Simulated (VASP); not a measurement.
# NaMgF3 (Pm-3m) in VASP: further runs

One crystal, NaMgF3, is run at these levels: PBEsol; tasks: evGW0 quasiparticle levels, Born charges and dielectric tensor.

Everything below comes from runs of VASP 6.6.1. Logs are shortened: lines on timing, memory, paths and dates and some standing lists are left out, and cuts for length are marked.

## (1) The crystal as given

The structure is cubic, space group Pm-3m (No. 221). The conventional cell has a = 3.951 Å, b = 3.951 Å, c = 3.951 Å, α = 90.00°, β = 90.00°, γ = 90.00°. Around Mg (site symmetry m-3m) lie 6 F at 1.98 Å. Na (site symmetry m-3m) has 12 F at 2.79 Å as nearest neighbours. Around F (site symmetry 4/mmm) lie 2 Mg at 1.98 Å.

The cell comes from a database or a generator and needn't be the stable form of this composition.

## (2) EvGW0 quasiparticle levels, PBEsol

File POSCAR:

```
NaMgF3
1.0
    3.9508390000      0.0000000000      0.0000000000
    0.0000000000      3.9508390000      0.0000000000
    0.0000000000      0.0000000000      3.9508390000
Mg Na F
1 1 3
Direct
    0.5000000000      0.5000000000      0.5000000000
    0.0000000000      0.0000000000      0.0000000000
    0.0000000000      0.5000000000      0.5000000000
    0.5000000000      0.0000000000      0.5000000000
    0.5000000000      0.5000000000      0.0000000000
```

File INCAR.step1:

```
SYSTEM = NaMgF3
ALGO = Fast ; EDIFF = 1E-8
ENCUT = 500 ; GGA = PS
ISMEAR = 0 ; KPAR = 4
LASPH = .TRUE. ; LCHARG = .FALSE.
LREAL = .FALSE. ; LWAVE = .TRUE.
NELM = 60 ; PREC = Accurate
SIGMA = 0.01
```

File INCAR.step2:

```
SYSTEM = NaMgF3
ALGO = Exact ; EDIFF = 1E-8
ENCUT = 500 ; GGA = PS
ISMEAR = 0 ; ISTART = 1
KPAR = 4 ; LASPH = .TRUE.
LCHARG = .FALSE. ; LOPTICS = .TRUE.
LREAL = .FALSE. ; LWAVE = .TRUE.
NBANDS = 273 ; NELM = 1
PREC = Accurate ; SIGMA = 0.01
```

File INCAR.step3:

```
SYSTEM = NaMgF3
ALGO = EVGW0 ; EDIFF = 1E-8
ENCUT = 500 ; ENCUTGW = 150
GGA = PS ; ISMEAR = 0
ISTART = 1 ; KPAR = 4
LASPH = .TRUE. ; LCHARG = .FALSE.
LREAL = .FALSE. ; LWAVE = .FALSE.
NBANDS = 273 ; NBANDSGW = 24
NELMGW = 4 ; NOMEGA = 50
PREC = Accurate ; PRECFOCK = Fast
SIGMA = 0.01
```

File KPOINTS:

```
k-points
0
G
  4 4 4
  0 0 0
```

Potentials or basis: VASP PAW PBE potentials, release 64 (Mg_GW, Na_sv_GW, F_GW).

Command:

```sh
cat potpaw_PBE.64/Mg_GW/POTCAR potpaw_PBE.64/Na_sv_GW/POTCAR potpaw_PBE.64/F_GW/POTCAR > POTCAR
cp INCAR.step1 INCAR
mpirun -np 4 vasp_std > vasp.out
cp INCAR.step2 INCAR
mpirun -np 4 vasp_std > vasp.out
cp INCAR.step3 INCAR
mpirun -np 4 vasp_std > vasp.out
```

OUTCAR:

```text
SYSTEM = NaMgF3
   EDIFF = 1E-8
   ENCUT = 500
   ENCUTGW = 150
   GGA = PS
   ISMEAR = 0
   ISTART = 1
   LASPH = .TRUE.
   LREAL = .FALSE.
   NELMGW = 4
   PREC = Accurate
   PRECFOCK = Fast

 ion  position               nearest neighbor table
   1  0.500  0.500  0.500-   3 1.98   4 1.98   5 1.98   5 1.98   4 1.98   3 1.98
   2  0.000  0.000  0.000-
   3  0.000  0.500  0.500-   1 1.98   1 1.98
   4  0.500  0.000  0.500-   1 1.98   1 1.98
   5  0.500  0.500  0.000-   1 1.98   1 1.98

  LATTYP: Found a simple cubic cell.
 ALAT       =     3.9508390000

  Lattice vectors:

 A1 = (   3.9508390000,   0.0000000000,   0.0000000000)
 A2 = (   0.0000000000,   3.9508390000,   0.0000000000)
 A3 = (   0.0000000000,   0.0000000000,   3.9508390000)

Analysis of symmetry for initial positions (statically):
=====================================================================
 Subroutine PRICEL returns:
 Original cell was already a primitive cell.

 Routine SETGRP: Setting up the symmetry group for a
 simple cubic supercell.

 Subroutine GETGRP returns: Found 48 space group operations
 (whereof 48 operations were pure point group operations)
 out of a pool of 48 trial point group operations.

The static configuration has the point symmetry O_h .

Analysis of symmetry for dynamics (positions and initial velocities):
=====================================================================
 Subroutine PRICEL returns:
 Original cell was already a primitive cell.

 Routine SETGRP: Setting up the symmetry group for a
 simple cubic supercell.

 Subroutine GETGRP returns: Found 48 space group operations
 (whereof 48 operations were pure point group operations)
 out of a pool of 48 trial point group operations.

The dynamic configuration has the point symmetry O_h .

 Subroutine INISYM returns: Found 48 space group operations
 (whereof 48 operations are pure point group operations),
 and found     1 'primitive' translations

----------------------------------------------------------------------------------------

                                     Primitive cell

  volume of cell :      61.6692

  direct lattice vectors                    reciprocal lattice vectors
     3.950839000  0.000000000  0.000000000     0.253110795  0.000000000  0.000000000
     0.000000000  3.950839000  0.000000000     0.000000000  0.253110795  0.000000000
     0.000000000  0.000000000  3.950839000     0.000000000  0.000000000  0.253110795

  length of vectors
     3.950839000  3.950839000  3.950839000     0.253110795  0.253110795  0.253110795

  position of ions in fractional coordinates (direct lattice)
     0.500000000  0.500000000  0.500000000
     0.000000000  0.000000000  0.000000000
     0.000000000  0.500000000  0.500000000
     0.500000000  0.000000000  0.500000000
     0.500000000  0.500000000  0.000000000

  ion indices of the primitive-cell ions
   primitive index   ion index
                 1           1
                 2           2
                 3           3
                 4           4
                 5           5

----------------------------------------------------------------------------------------

 KPOINTS: k-points

Automatic generation of k-mesh.
 Grid dimensions read from file:
 generate k-points for:    4    4    4

 Generating k-lattice:

  Cartesian coordinates                     Fractional coordinates (reciprocal lattice)
     0.063277699  0.000000000  0.000000000     0.250000000  0.000000000  0.000000000
     0.000000000  0.063277699  0.000000000     0.000000000  0.250000000  0.000000000
     0.000000000  0.000000000  0.063277699     0.000000000  0.000000000  0.250000000

  Length of vectors
     0.063277699  0.063277699  0.063277699

  Shift w.r.t. Gamma in fractional coordinates (k-lattice)
     0.000000000  0.000000000  0.000000000

 Subroutine IBZKPT returns following result:
 ===========================================

 Found     10 irreducible k-points:

 Following reciprocal coordinates:
            Coordinates               Weight
  0.000000  0.000000  0.000000      1.000000
  0.250000  0.000000  0.000000      6.000000
  0.500000  0.000000  0.000000      3.000000
  0.250000  0.250000  0.000000     12.000000
  0.500000  0.250000  0.000000     12.000000
  0.500000  0.500000  0.000000      3.000000
  0.250000  0.250000  0.250000      8.000000
  0.500000  0.250000  0.250000     12.000000
  0.500000  0.500000  0.250000      6.000000
  0.500000  0.500000  0.500000      1.000000
   k-points           NKPTS =     10   k-points in BZ     NKDIM =     64   number of bands    NBANDS=    273
   number of dos      NEDOS =    301   number of ions     NIONS =      5
   total plane-waves  NPLWV =  27000
   dimension x,y,z NGX =    30 NGY =   30 NGZ =   30
   dimension x,y,z NGXF=    60 NGYF=   60 NGZF=   60
   ions per type =               1   1   3
   NGX,Y,Z   is equivalent  to a cutoff of  12.62, 12.62, 12.62 a.u.
   NGXF,Y,Z  is equivalent  to a cutoff of  25.25, 25.25, 25.25 a.u.
 SYSTEM =  NaMgF3
   PREC   = accura    normal or accurate (medium, high low for compatibility)
   ISTART =      1    job   : 0-new  1-cont  2-samecut
   ICHARG =      0    charge: 1-file 2-atom 10-const
   ISPIN  =      1    spin polarized calculation?
   LNONCOLLINEAR =      F non collinear calculations
   LSORBIT =      F    spin-orbit coupling
   LASPH  =      T    aspherical Exc in radial PAW
   ENCUT  =  500.0 eV  36.75 Ry    6.06 a.u.   7.20  7.20  7.20*2*pi/ulx,y,z
   NELM   =     60;   NELMIN=  2; NELMDL=  0     # of ELM steps
   EDIFF  = 0.1E-07   stopping-criterion for ELM
   LREAL  =      F    real-space projection
   EDIFFG = 0.1E-06   stopping-criterion for IOM
   NSW    =      0    number of steps for IOM
   IBRION =     -1    ionic relax: 0-MD 1-quasi-New 2-CG
   NFREE  =      0    steps in history (QN), initial steepest desc. (CG)
   ISIF   =      0    stress and relaxation
   ISYM   =      3    0-nonsym 1-usesym 2-fastsym
   POTIM  = 0.5000    time-step for ionic-motion
   TEBEG  =    0.0;   TEEND  =   0.0 temperature during run
   PSTRESS=    0.0 pullay stress
   NELECT =      32.0000    total number of electrons
   NUPDOWN=      -1.0000    fix difference up-down
   EMIN   =  10.00;   EMAX   =-10.00  energy-range for DOS
   EFERMI =   0.00;   METHOD = LEGACY
   ISMEAR =     0;   SIGMA  =   0.01  broadening in eV -4-tet -1-fermi 0-gaus
   EFERMI_NEDOS =   21; number of points for ismear=-14 and -15
   IALGO  =     38    algorithm
   IMIX   =      4    mixing-type and parameters
     AMIX     =   0.40;   BMIX     =  1.00
     AMIX_MAG =   1.60;   BMIX_MAG =  1.00
  volume/ion in A,a.u.               =      12.33        83.23
  Fermi-wavevector in a.u.,A,eV,Ry     =   1.315534  2.485999 23.546655  1.730630
  Thomas-Fermi vector in A             =   2.445710
   LORBIT       =      0    0 simple, 1 ext, 2 COOP (PROOUT), +10 PAW based schemes
   GGA     = PS    functional components
   LHFCALC =     T    Hartree Fock is set to
   PRECFOCK=fast      Normal, Fast or Accurate (Low or Medium for compatibility)
   ENCUT4O =  -1.0   cutoff for four orbital integrals eV
   NKREDX  =     1    reduce k-point grid by
   NKREDY  =     1    reduce k-point grid by
   NKREDZ  =     1    reduce k-point grid by
   AEXX    =    1.0000 exact exchange contribution
   HFSCREEN=    0.0000 screening length (either q_TF or 0.3 A-1)
   HFSCREENC=   0.0000 screening length for correlation (either q_TF or 0.3 A-1)
   ENCUTFOCK=  -1.0 apply spherical cutoff to Coloumb kernel
   IVDW    =     0    specifies the selected vdW correction
   LEPSILON=     F    determine dielectric tensor
   LRPA    =     F    only Hartree local field effects (RPA)
   LRPAFORCE           =     F    calculate RPA forces
   ENCUTGW             = 150.0    cutoff for response function in eV
   ENCUTGWSOFT         = 120.0    soft cutoff for Coulomb kernel in GW response function in eV
   ENCUTLF             =  -1.0    cutoff for local field effects
   NELMGW              =     4    number of iterations in solving QP/BSE equation
   NELMHF              =     1    number of iterations in the inner HF iteration
   NKREDLFX            =     1    NKREDLFY  =   1   NKREDLFZ  =   1
 non-spin polarized calculation
 Gauss-broadening in eV      SIGMA  =   0.01
  energy-cutoff  :      500.00
  volume of cell :       61.67
 maximum number of plane-waves:      1596
 NGX is ok and might be reduce to    30
  NGX = 16; NGY = 16; NGZ = 16
   NGX = 15   NGY = 15   NGZ = 15
 maximum number of plane-waves:       280

 QP shifts <psi_nk| G(iteration)W_0 |psi_nk>: iteration 1
 for sc-GW calculations column KS-energies equals QP-energies in previous step
 and V_xc(KS)=  KS-energies - (<T + V_ion + V_H > + <T+V_H+V_ion>^1  + <V_x>^1)

 k-point   1 :       0.0000    0.0000    0.0000
  band No.  KS-energies  QP-energies   sigma(KS)   V_xc(KS)     V^pw_x(r,r')   Z            occupation Imag(sigma)

      1     -49.3593     -59.7165     -41.6646     -28.8871     -49.0526       0.8106       2.0000       0.3577
      2     -21.5216     -26.1191     -27.9501     -22.0191     -36.3393       0.7752       2.0000       1.2087
      3     -21.4543     -28.2350     -36.1170     -28.1221     -41.3466       0.8481       2.0000       0.1537
      4     -21.4543     -28.2350     -36.1170     -28.1221     -41.3466       0.8481       2.0000       0.1537
      5     -21.4543     -28.2350     -36.1170     -28.1221     -41.3466       0.8481       2.0000       0.1537
      6     -20.7492     -25.4107     -28.8822     -22.9999     -37.2666       0.7925       2.0000       1.1648
[... 268 lines left out ...]
     23      11.6344      13.7439      -9.5819     -12.0454      -6.7944       0.8563       0.0000      -0.1694
     24      14.1704      17.1092     -11.7150     -15.2191      -8.4571       0.8387       0.0000      -0.1972

 QP shifts <psi_nk| G(iteration)W_0 |psi_nk>: iteration 2

 k-point   1 :       0.0000    0.0000    0.0000
  band No. old QP-enery  QP-energies   sigma(KS)   T+V_ion+V_H  V^pw_x(r,r')   Z            occupation Imag(sigma)

      1     -59.7165     -61.4956     -41.4239     -20.4722     -49.0526       0.8163       2.0000       0.4445
      2     -26.1191     -27.1894     -27.9838       0.4976     -36.3393       0.7829       2.0000       1.3198
      3     -28.2350     -29.1918     -36.0360       6.6677     -41.3466       0.8443       2.0000       0.1695
      4     -28.2350     -29.1918     -36.0360       6.6677     -41.3466       0.8443       2.0000       0.1695
      5     -28.2350     -29.1918     -36.0360       6.6677     -41.3466       0.8443       2.0000       0.1695
      6     -25.4107     -26.4086     -28.9009       2.2507     -37.2666       0.8050       2.0000       1.2962
[... 268 lines left out ...]
     23      13.7439      13.9319      -9.7165      23.6799      -6.7944       0.8567       0.0000      -0.1805
     24      17.1092      17.3558     -11.9845      29.3896      -8.4571       0.8334       0.0000      -0.2321

 QP shifts <psi_nk| G(iteration)W_0 |psi_nk>: iteration 3

 k-point   1 :       0.0000    0.0000    0.0000
  band No. old QP-enery  QP-energies   sigma(KS)   T+V_ion+V_H  V^pw_x(r,r')   Z            occupation Imag(sigma)

      1     -61.4956     -61.7682     -41.3618     -20.4722     -49.0526       0.8055       2.0000       0.4812
      2     -27.1894     -27.3988     -27.9556       0.4976     -36.3393       0.7794       2.0000       1.3581
      3     -29.1918     -29.3397     -36.0347       6.6677     -41.3466       0.8445       2.0000       0.1704
      4     -29.1918     -29.3397     -36.0347       6.6677     -41.3466       0.8445       2.0000       0.1704
      5     -29.1918     -29.3397     -36.0347       6.6677     -41.3466       0.8445       2.0000       0.1704
      6     -26.4086     -26.5992     -28.8990       2.2507     -37.2666       0.7952       2.0000       1.3166
[... 268 lines left out ...]
     23      13.9319      13.9448      -9.7329      23.6799      -6.7944       0.8564       0.0000      -0.1815
     24      17.3558      17.3741     -12.0118      29.3896      -8.4571       0.8328       0.0000      -0.2361

 QP shifts <psi_nk| G(iteration)W_0 |psi_nk>: iteration 4

 k-point   1 :       0.0000    0.0000    0.0000
  band No. old QP-enery  QP-energies   sigma(KS)   T+V_ion+V_H  V^pw_x(r,r')   Z            occupation Imag(sigma)

      1     -61.7682     -61.8168     -41.3555     -20.4722     -49.0526       0.8169       2.0000       0.4863
      2     -27.3988     -27.4398     -27.9490       0.4976     -36.3393       0.7790       2.0000       1.3653
      3     -29.3397     -29.3636     -36.0358       6.6677     -41.3466       0.8444       2.0000       0.1703
      4     -29.3397     -29.3636     -36.0358       6.6677     -41.3466       0.8444       2.0000       0.1703
      5     -29.3397     -29.3636     -36.0358       6.6677     -41.3466       0.8444       2.0000       0.1703
      6     -26.5992     -26.6379     -28.8986       2.2507     -37.2666       0.7943       2.0000       1.3200
[... 268 lines left out ...]
     23      13.9448      13.9448      -9.7351      23.6799      -6.7944       0.8563       0.0000      -0.1815
     24      17.3741      17.3745     -12.0149      29.3896      -8.4571       0.8328       0.0000      -0.2365
```

Wall time 9.7 min (4 MPI ranks of Intel Xeon Platinum 8488C (Sapphire Rapids), shared host); peak memory 0.75 GiB.

Results:

```yaml
Band_gap_on_the_k_mesh_mean-field_level: 5.86 eV, indirect (least direct gap 6.30 eV)
Quasiparticle_gap: 10.95 eV
Least_direct_quasiparticle_gap: 11.42 eV
```

Quasiparticle gap after each update of the energies (eV): 10.18, 10.83, 10.93, 10.95

Caveat: bands, screening cutoff and mesh are small and nothing is extrapolated, so the quasiparticle values aren't converged.

(Continued in part 2 of 2.)
